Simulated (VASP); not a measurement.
# LaReN3 (Pm-3m) in VASP: single point with r2SCAN

Aim: the single point of LaReN3 with r2SCAN.

Everything below comes from runs of VASP 6.6.1. Logs are shortened: lines on timing, memory, paths and dates and some standing lists are left out, and cuts for length are marked.

### Step 1. The cell of the first run

It takes space group Pm-3m (No. 221, cubic). The conventional cell has a = 3.955 Å, b = 3.955 Å, c = 3.955 Å, α = 90.00°, β = 90.00°, γ = 90.00°. Within 3.7 Å of La (site symmetry m-3m) lie 12 N at 2.80 Å and 8 Re at 3.43 Å. Re (site symmetry m-3m) has 6 N at 1.98 Å within 2.6 Å. N (site symmetry 4/mmm) has 2 Re at 1.98 Å within 2.6 Å.

### Step 2. Single point, r2SCAN

POSCAR reads:

```
LaReN3
1.0
    3.9548927900      0.0000000000      0.0000000000
    0.0000000000      3.9548927900      0.0000000000
    0.0000000000      0.0000000000      3.9548927900
La Re N
1 1 3
Direct
    0.0000000000      0.0000000000      0.0000000000
    0.5000000000      0.5000000000      0.5000000000
    0.0000000000      0.5000000000      0.5000000000
    0.5000000000      0.0000000000      0.5000000000
    0.5000000000      0.5000000000      0.0000000000
```

INCAR.step1 reads:

```
SYSTEM = LaReN3
PREC = Accurate
ENCUT = 660
ISMEAR = -1
SIGMA = 0.1
LREAL = .FALSE.
LASPH = .TRUE.
NELM = 200
NBANDS = 28
GGA = PE
ALGO = Normal
EDIFF = 1E-5
LWAVE = .TRUE.
LCHARG = .FALSE.
GGA_COMPAT = .FALSE.
LMAXMIX = 6
```

INCAR.step2 reads:

```
SYSTEM = LaReN3
PREC = Accurate
ENCUT = 660
EDIFF = 1E-6
ISMEAR = -1
SIGMA = 0.1
LREAL = .FALSE.
LASPH = .TRUE.
NELM = 200
ALGO = Normal
ISIF = 2
LWAVE = .FALSE.
LCHARG = .FALSE.
METAGGA = R2SCAN
LMIXTAU = .TRUE.
NBANDS = 28
ISTART = 1
GGA_COMPAT = .FALSE.
LMAXMIX = 6
```

KPOINTS reads:

```
regular mesh
0
G
  9 9 9
  0 0 0
```

Potentials or basis: VASP PAW PBE potentials, release 64 (La, Re_sv_GW, N).

Started as:

```
$ cat potpaw_PBE.64/La/POTCAR potpaw_PBE.64/Re_sv_GW/POTCAR potpaw_PBE.64/N/POTCAR > POTCAR
$ cp INCAR.step1 INCAR
$ mpirun -np 1 vasp_std > vasp.out
$ cp INCAR.step2 INCAR
$ mpirun -np 1 vasp_std > vasp.out
```

OUTCAR:

```text
SYSTEM = LaReN3
   PREC = Accurate
   ENCUT = 660
   EDIFF = 1E-6
   ISMEAR = -1
   LREAL = .FALSE.
   LASPH = .TRUE.
   NELM = 200
   ISIF = 2
   METAGGA = R2SCAN
   ISTART = 1

 ion  position               nearest neighbor table
   1  0.000  0.000  0.000-   2 3.43   2 3.43   2 3.43   2 3.43   2 3.43   2 3.43   2 3.43   2 3.43

   2  0.500  0.500  0.500-   3 1.98   4 1.98   5 1.98   5 1.98   4 1.98   3 1.98   1 3.43   1 3.43
                             1 3.43   1 3.43   1 3.43   1 3.43   1 3.43   1 3.43
   3  0.000  0.500  0.500-   2 1.98   2 1.98
   4  0.500  0.000  0.500-   2 1.98   2 1.98
   5  0.500  0.500  0.000-   2 1.98   2 1.98

  LATTYP: Found a simple cubic cell.
 ALAT       =     3.9548927900

  Lattice vectors:

 A1 = (   3.9548927900,   0.0000000000,   0.0000000000)
 A2 = (   0.0000000000,   3.9548927900,   0.0000000000)
 A3 = (   0.0000000000,   0.0000000000,   3.9548927900)

Analysis of symmetry for initial positions (statically):
=====================================================================
 Subroutine PRICEL returns:
 Original cell was already a primitive cell.

 Routine SETGRP: Setting up the symmetry group for a
 simple cubic supercell.

 Subroutine GETGRP returns: Found 48 space group operations
 (whereof 48 operations were pure point group operations)
 out of a pool of 48 trial point group operations.

The static configuration has the point symmetry O_h .

Analysis of symmetry for dynamics (positions and initial velocities):
=====================================================================
 Subroutine PRICEL returns:
 Original cell was already a primitive cell.

 Routine SETGRP: Setting up the symmetry group for a
 simple cubic supercell.

 Subroutine GETGRP returns: Found 48 space group operations
 (whereof 48 operations were pure point group operations)
 out of a pool of 48 trial point group operations.

The dynamic configuration has the point symmetry O_h .

 Subroutine INISYM returns: Found 48 space group operations
 (whereof 48 operations are pure point group operations),
 and found     1 'primitive' translations

[... 96 lines left out ...]
   LSORBIT =      F    spin-orbit coupling
   LASPH  =      T    aspherical Exc in radial PAW
   ENCUT  =  660.0 eV  48.51 Ry    6.96 a.u.   8.28  8.28  8.28*2*pi/ulx,y,z
   NELM   =    200;   NELMIN=  2; NELMDL=  0     # of ELM steps
   EDIFF  = 0.1E-05   stopping-criterion for ELM
   LREAL  =      F    real-space projection
   EDIFFG = 0.1E-04   stopping-criterion for IOM
   NSW    =      0    number of steps for IOM
   IBRION =     -1    ionic relax: 0-MD 1-quasi-New 2-CG
   NFREE  =      0    steps in history (QN), initial steepest desc. (CG)
   ISIF   =      2    stress and relaxation
   ISYM   =      2    0-nonsym 1-usesym 2-fastsym
   POTIM  = 0.5000    time-step for ionic-motion
   TEBEG  =    0.0;   TEEND  =   0.0 temperature during run
   PSTRESS=    0.0 pullay stress
   NELECT =      41.0000    total number of electrons
   NUPDOWN=      -1.0000    fix difference up-down
   EMIN   =  10.00;   EMAX   =-10.00  energy-range for DOS
   EFERMI =   0.00;   METHOD = LEGACY
   ISMEAR =    -1;   SIGMA  =   0.10  broadening in eV -4-tet -1-fermi 0-gaus
   EFERMI_NEDOS =   21; number of points for ismear=-14 and -15
   IALGO  =     38    algorithm
   IMIX   =      4    mixing-type and parameters
     AMIX     =   0.40;   BMIX     =  1.00
     AMIX_MAG =   1.60;   BMIX_MAG =  1.00
  volume/ion in A,a.u.               =      12.37        83.49
  Fermi-wavevector in a.u.,A,eV,Ry     =   1.427364  2.697327 27.720074  2.037368
  Thomas-Fermi vector in A             =   2.547541
   LORBIT       =      0    0 simple, 1 ext, 2 COOP (PROOUT), +10 PAW based schemes
   METAGGA = R2SCAN    functional components
   LHFCALC =     F    Hartree Fock is set to
   AEXX    =    0.0000 exact exchange contribution
   IVDW    =     0    specifies the selected vdW correction
   LEPSILON=     F    determine dielectric tensor
   LRPA    =     F    only Hartree local field effects (RPA)
 non-spin polarized calculation
  energy-cutoff  :      660.00
  volume of cell :       61.86
 maximum number of plane-waves:      2411
 NGX is ok and might be reduce to    36
   NGX = 17   NGY = 17   NGZ = 17

 number of electron      41.0000001 magnetization

 Free energy of the ion-electron system (eV)
  ---------------------------------------------------
  ext. energy  EPLUGINS =         0.00000000
  ---------------------------------------------------
  free energy    TOTEN  =      -116.18072064 eV

  energy without entropy =     -116.12241621  energy(sigma->0) =     -116.15156842

 E-fermi :  10.3449     XC(G=0): -12.9496

 val. band max:       10.3412553193   @ k =   0.2222   0.2222   0.0000
 cond. band min:      10.3720323648   @ k =   0.4444   0.2222   0.0000
 fundamental gap:      0.0307770454
 Fermi energy:        10.3448992105

 k-point     1 :       0.0000    0.0000    0.0000
  band No.  band energies     occupation
      1     -73.7823      2.00000
      2     -34.8482      2.00000
      3     -34.8482      2.00000
      4     -34.8482      2.00000
      5     -23.1805      2.00000
      6      -6.9468      2.00000
[... 733 lines left out ...]
     27      13.5392      0.00000
     28      13.5550      0.00000

 [... further k-points ...]

------------------------ aborting loop because EDIFF is reached ----------------------------------------

  FORCE on cell =-STRESS in cart. coord.  units (eV):
  Direction    XX          YY          ZZ          XY          YZ          ZX
  --------------------------------------------------------------------------------------
  -------------------------------------------------------------------------------------
  Total       -0.9228763     -0.9228763     -0.9228763     -0.0000000      0.0000000     -0.0000000
  in kB      -23.9028622    -23.9028622    -23.9028622     -0.0000000      0.0000000     -0.0000000
  external PRESSURE =     -23.9028622 kB  Pullay stress =       0.0000000 kB

 VOLUME and BASIS-vectors are now :
 -----------------------------------------------------------------------------
  energy-cutoff  :      660.00
  volume of cell :       61.86
      direct lattice vectors                 reciprocal lattice vectors
     3.954892790  0.000000000  0.000000000     0.252851355  0.000000000  0.000000000
     0.000000000  3.954892790  0.000000000     0.000000000  0.252851355  0.000000000
     0.000000000  0.000000000  3.954892790     0.000000000  0.000000000  0.252851355

 POSITION                                       TOTAL-FORCE (eV/Angst)
 -----------------------------------------------------------------------------------
      0.00000      0.00000      0.00000         0.000000      0.000000      0.000000
      1.97745      1.97745      1.97745         0.000000      0.000000      0.000000
      0.00000      1.97745      1.97745         0.000000      0.000000      0.000000
      1.97745      0.00000      1.97745         0.000000      0.000000      0.000000
      1.97745      1.97745      0.00000         0.000000      0.000000      0.000000
 -----------------------------------------------------------------------------------
    total drift:                               -0.000000      0.000000      0.000000

  FREE ENERGIE OF THE ION-ELECTRON SYSTEM (eV)
  ---------------------------------------------------
  free  energy   TOTEN  =      -116.1807206388 eV

  energy  without entropy=     -116.1224162054  energy(sigma->0) =     -116.15156842
```

OUTCAR.step1:

```text
SYSTEM = LaReN3
   PREC = Accurate
   ENCUT = 660
   ISMEAR = -1
   LREAL = .FALSE.
   LASPH = .TRUE.
[... 978 lines left out ...]
      0.00000      1.97745      1.97745         0.000000      0.000000      0.000000
      1.97745      0.00000      1.97745         0.000000      0.000000      0.000000
      1.97745      1.97745      0.00000         0.000000      0.000000      0.000000
 -----------------------------------------------------------------------------------
    total drift:                                0.000000      0.000000      0.000000

  FREE ENERGIE OF THE ION-ELECTRON SYSTEM (eV)
  ---------------------------------------------------
  free  energy   TOTEN  =       -47.8838389132 eV

  energy  without entropy=      -47.8247208532  energy(sigma->0) =      -47.85427988
```

OSZICAR.step1:

```text
N       E                     dE             d eps       ncg     rms          rms(c)
DAV:   1     0.522784308935E+03    0.52278E+03   -0.22581E+04  2364   0.268E+03
DAV:   2     0.422252751190E+02   -0.48056E+03   -0.45196E+03  2476   0.492E+02
DAV:   3    -0.533734157178E+02   -0.95599E+02   -0.88884E+02  2900   0.214E+02
DAV:   4    -0.603964374272E+02   -0.70230E+01   -0.68817E+01  3212   0.596E+01
DAV:   5    -0.607837009328E+02   -0.38726E+00   -0.37022E+00  3244   0.106E+01    0.798E+01
DAV:   6    -0.483189707271E+02    0.12465E+02   -0.11155E+02  2800   0.457E+01    0.109E+02
DAV:   7    -0.482219384020E+02    0.97032E-01   -0.88802E+00  3096   0.263E+01    0.481E+01
DAV:   8    -0.479015769500E+02    0.32036E+00   -0.34071E+00  2732   0.966E+00    0.235E+01
DAV:   9    -0.478893986463E+02    0.12178E-01   -0.36729E-01  3196   0.536E+00    0.128E+01
DAV:  10    -0.478841988064E+02    0.51998E-02   -0.38813E-02  3056   0.132E+00    0.715E+00
DAV:  11    -0.478842797315E+02   -0.80925E-04   -0.40458E-03  3304   0.455E-01    0.417E+00
DAV:  12    -0.478838406405E+02    0.43909E-03   -0.19212E-03  2660   0.296E-01    0.596E-01
DAV:  13    -0.478838472665E+02   -0.66260E-05   -0.27402E-04  3512   0.144E-01    0.953E-02
DAV:  14    -0.478838389132E+02    0.83533E-05   -0.38554E-05  2296   0.382E-02
   1 F= -.47883839E+02 E0= -.47854280E+02  d E =-.591181E-01
```

Run time: 4.5 min. Hardware: 1 thread of AMD EPYC 9R45 (Zen 5), shared host; peak memory 0.27 GiB.

What came out:

| Item | Value |
| --- | --- |
| Free energy | -116.1807 eV |
| Pressure | -2.4 GPa |
| Band gap on the k mesh | zero (an odd number of electrons rules out a gap without spin polarisation) |

Caveat: the PAW data sets were made with another functional, which shifts forces and pressure a little; spin-orbit coupling is left out, which moves the levels of the heavy elements.
